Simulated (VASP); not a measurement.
# MoPt3 (Pm-3m) in VASP: a series of runs, part 2 of 2

VASP 6.6.1. Earlier steps stand in the parts before.

## Step 3: Single point, r2SCAN, collinear spin

Input file POSCAR:

```
MoPt3
1.0
    3.9795210000      0.0000000000      0.0000000000
    0.0000000000      3.9795210000      0.0000000000
    0.0000000000      0.0000000000      3.9795210000
Mo Pt
1 3
Direct
    0.0000000000      0.0000000000      0.0000000000
    0.5000000000      0.5000000000      0.0000000000
    0.5000000000      0.0000000000      0.5000000000
    0.0000000000      0.5000000000      0.5000000000
```

Input file INCAR.step1:

```
SYSTEM = MoPt3
PREC = Accurate ; ENCUT = 550
ISMEAR = -1 ; SIGMA = 0.05
LREAL = .FALSE. ; LASPH = .TRUE.
NELM = 200 ; ISPIN = 2
MAGMOM = 0.7 0 0 0 ; NUPDOWN = 0.7
LMAXMIX = 4 ; NBANDS = 34
GGA = PE ; ALGO = Normal
EDIFF = 1E-5 ; LWAVE = .TRUE.
LCHARG = .FALSE. ; GGA_COMPAT = .FALSE.
```

Input file INCAR.step2:

```
SYSTEM = MoPt3
PREC = Accurate ; ENCUT = 550
EDIFF = 1E-6 ; ISMEAR = -1
SIGMA = 0.05 ; LREAL = .FALSE.
LASPH = .TRUE. ; NELM = 200
ALGO = Normal ; ISIF = 2
LWAVE = .FALSE. ; LCHARG = .FALSE.
ISPIN = 2 ; MAGMOM = 0.7 0 0 0
LORBIT = 11 ; NUPDOWN = 0.7
LMAXMIX = 4 ; METAGGA = R2SCAN
LMIXTAU = .TRUE. ; NBANDS = 34
ISTART = 1 ; GGA_COMPAT = .FALSE.
```

Input file KPOINTS:

```
Automatic mesh
0
G
  9 9 9
  0 0 0
```

Potentials or basis: VASP PAW PBE potentials, release 64 (Mo_sv, Pt).

Command:

```bash
cat potpaw_PBE.64/Mo_sv/POTCAR potpaw_PBE.64/Pt/POTCAR > POTCAR
cp INCAR.step1 INCAR
mpirun -np 1 vasp_std > vasp.out
cp INCAR.step2 INCAR
mpirun -np 1 vasp_std > vasp.out
```

OUTCAR:

```text
SYSTEM = MoPt3
   PREC = Accurate
   ENCUT = 550
   EDIFF = 1E-6
   ISMEAR = -1
   LREAL = .FALSE.
   LASPH = .TRUE.
   NELM = 200
   ISIF = 2
   ISPIN = 2
   LORBIT = 11
   NUPDOWN = 0.7
   METAGGA = R2SCAN
   ISTART = 1

 ion  position               nearest neighbor table
   1  0.000  0.000  0.000-   2 2.81   3 2.81   4 2.81   3 2.81   4 2.81   2 2.81   4 2.81   4 2.81
                             2 2.81   3 2.81   3 2.81   2 2.81
   2  0.500  0.500  0.000-   1 2.81   3 2.81   4 2.81   3 2.81   4 2.81   1 2.81   3 2.81   3 2.81
                             1 2.81   4 2.81   4 2.81   1 2.81
   3  0.500  0.000  0.500-   1 2.81   2 2.81   4 2.81   1 2.81   2 2.81   2 2.81   4 2.81   2 2.81
                             1 2.81   4 2.81   1 2.81   4 2.81
   4  0.000  0.500  0.500-   1 2.81   2 2.81   3 2.81   1 2.81   2 2.81   1 2.81   3 2.81   1 2.81
                             2 2.81   3 2.81   2 2.81   3 2.81

  LATTYP: Found a simple cubic cell.
 ALAT       =     3.9795210000

  Lattice vectors:

 A1 = (   3.9795210000,   0.0000000000,   0.0000000000)
 A2 = (   0.0000000000,   3.9795210000,   0.0000000000)
 A3 = (   0.0000000000,   0.0000000000,   3.9795210000)

Analysis of symmetry for initial positions (statically):
=====================================================================
 Subroutine PRICEL returns:
 Original cell was already a primitive cell.

 Routine SETGRP: Setting up the symmetry group for a
 simple cubic supercell.

 Subroutine GETGRP returns: Found 48 space group operations
 (whereof 48 operations were pure point group operations)
 out of a pool of 48 trial point group operations.

The static configuration has the point symmetry O_h .

Analysis of symmetry for dynamics (positions and initial velocities):
=====================================================================
 Subroutine PRICEL returns:
 Original cell was already a primitive cell.

 Routine SETGRP: Setting up the symmetry group for a
 simple cubic supercell.

 Subroutine GETGRP returns: Found 48 space group operations
 (whereof 48 operations were pure point group operations)
 out of a pool of 48 trial point group operations.

[... 169 lines left out ...]
 fundamental gap:     -0.2015839702
 Fermi energy:        11.2168429897

 spin component 1

 k-point     1 :       0.0000    0.0000    0.0000
  band No.  band energies     occupation
      1     -52.5860      1.00000
      2     -25.9543      1.00000
      3     -25.9543      1.00000
      4     -25.9543      1.00000
      5       1.1668      1.00000
      6       3.9577      1.00000
[... 877 lines left out ...]
     33      24.1864      0.00000
     34      24.9195      0.00000

 [... further k-points ...]

 spin component 2

 k-point     1 :       0.0000    0.0000    0.0000
  band No.  band energies     occupation
      1     -51.9405      1.00000
      2     -25.2310      1.00000
      3     -25.2310      1.00000
      4     -25.2310      1.00000
      5       1.1872      1.00000
      6       4.1743      1.00000
[... 877 lines left out ...]
     33      24.3742      0.00000
     34      25.0753      0.00000

 [... further k-points ...]

------------------------ aborting loop because EDIFF is reached ----------------------------------------

  FORCE on cell =-STRESS in cart. coord.  units (eV):
  Direction    XX          YY          ZZ          XY          YZ          ZX
  --------------------------------------------------------------------------------------
  -------------------------------------------------------------------------------------
  Total       -2.7616400     -2.7616400     -2.7616400      0.0000000     -0.0000000      0.0000000
  in kB      -70.2077800    -70.2077800    -70.2077800      0.0000000     -0.0000000      0.0000000
  external PRESSURE =     -70.2077800 kB  Pullay stress =       0.0000000 kB

 VOLUME and BASIS-vectors are now :
 -----------------------------------------------------------------------------
  energy-cutoff  :      550.00
  volume of cell :       63.02
      direct lattice vectors                 reciprocal lattice vectors
     3.979521000  0.000000000  0.000000000     0.251286524  0.000000000  0.000000000
     0.000000000  3.979521000  0.000000000     0.000000000  0.251286524  0.000000000
     0.000000000  0.000000000  3.979521000     0.000000000  0.000000000  0.251286524

 POSITION                                       TOTAL-FORCE (eV/Angst)
 -----------------------------------------------------------------------------------
      0.00000      0.00000      0.00000         0.000000      0.000000      0.000000
      1.98976      1.98976      0.00000         0.000000      0.000000      0.000000
      1.98976      0.00000      1.98976         0.000000      0.000000      0.000000
      0.00000      1.98976      1.98976         0.000000      0.000000      0.000000
 -----------------------------------------------------------------------------------
    total drift:                                0.000000      0.000000     -0.000000

  FREE ENERGIE OF THE ION-ELECTRON SYSTEM (eV)
  ---------------------------------------------------
  free  energy   TOTEN  =      -181.0639222460 eV

  energy  without entropy=     -181.0174895880  energy(sigma->0) =     -181.04070592

 total charge

# of ion       s       p       d       tot
------------------------------------------
    1        2.290   6.146   3.714  12.150
    2        0.668   0.626   8.024   9.318
    3        0.668   0.626   8.024   9.318
    4        0.668   0.626   8.024   9.318
--------------------------------------------------
tot          4.294   8.023  27.788  40.105

 magnetization (x)

# of ion       s       p       d       tot
------------------------------------------
    1        0.013   0.008   0.727   0.748
    2       -0.005  -0.004  -0.028  -0.037
    3       -0.005  -0.004  -0.028  -0.037
    4       -0.005  -0.004  -0.028  -0.037
--------------------------------------------------
tot         -0.003  -0.004   0.644   0.637
```

OSZICAR.step1:

```text
N       E                     dE             d eps       ncg     rms          rms(c)
DAV:   1     0.327794124245E+03    0.32779E+03   -0.23250E+04  4760   0.132E+03
DAV:   2    -0.225272444265E+02   -0.35032E+03   -0.33371E+03  5262   0.344E+02
DAV:   3    -0.316470703842E+02   -0.91198E+01   -0.89121E+01  5498   0.546E+01
DAV:   4    -0.317087393448E+02   -0.61669E-01   -0.61619E-01  5384   0.457E+00
DAV:   5    -0.317094516003E+02   -0.71226E-03   -0.71224E-03  5516   0.525E-01    0.230E+01
DAV:   6    -0.299431499351E+02    0.17663E+01   -0.30661E+00  5134   0.115E+01    0.101E+01
DAV:   7    -0.297425494903E+02    0.20060E+00   -0.58078E-01  5458   0.465E+00    0.414E+00
DAV:   8    -0.297366660076E+02    0.58835E-02   -0.25533E-02  5134   0.927E-01    0.205E+00
DAV:   9    -0.297351219053E+02    0.15441E-02   -0.36579E-02  5114   0.110E+00    0.543E-01
DAV:  10    -0.297310136184E+02    0.41083E-02   -0.13412E-02  5076   0.613E-01    0.219E-01
DAV:  11    -0.297310187885E+02   -0.51701E-05   -0.39508E-04  5264   0.113E-01    0.427E-02
DAV:  12    -0.297310153311E+02    0.34574E-05   -0.16603E-05  4380   0.264E-02
   1 F= -.29731015E+02 E0= -.29704868E+02  d E =-.522944E-01  mag=     0.7000
```

Wall time 5.6 min (1 thread of Intel Xeon Platinum 8488C (Sapphire Rapids), shared host); peak memory 0.27 GiB.

Results:

```yaml
Free_energy: -181.0639 eV
Pressure: -7.0 GPa
Net_moment: 0.70 μB per cell
Site_moments: Mo +0.75; Pt -0.04 μB
Valence_electrons_inside_the_program's_atomic_spheres: Mo 12.15; Pt 9.32
```

Caveat: the cell stands under tension; the PAW data sets were made with another functional, which shifts forces and pressure a little; spin-orbit coupling is left out, which moves the levels of the heavy elements; the total moment is fixed, so each spin has its own Fermi level and the state may be an excited one.
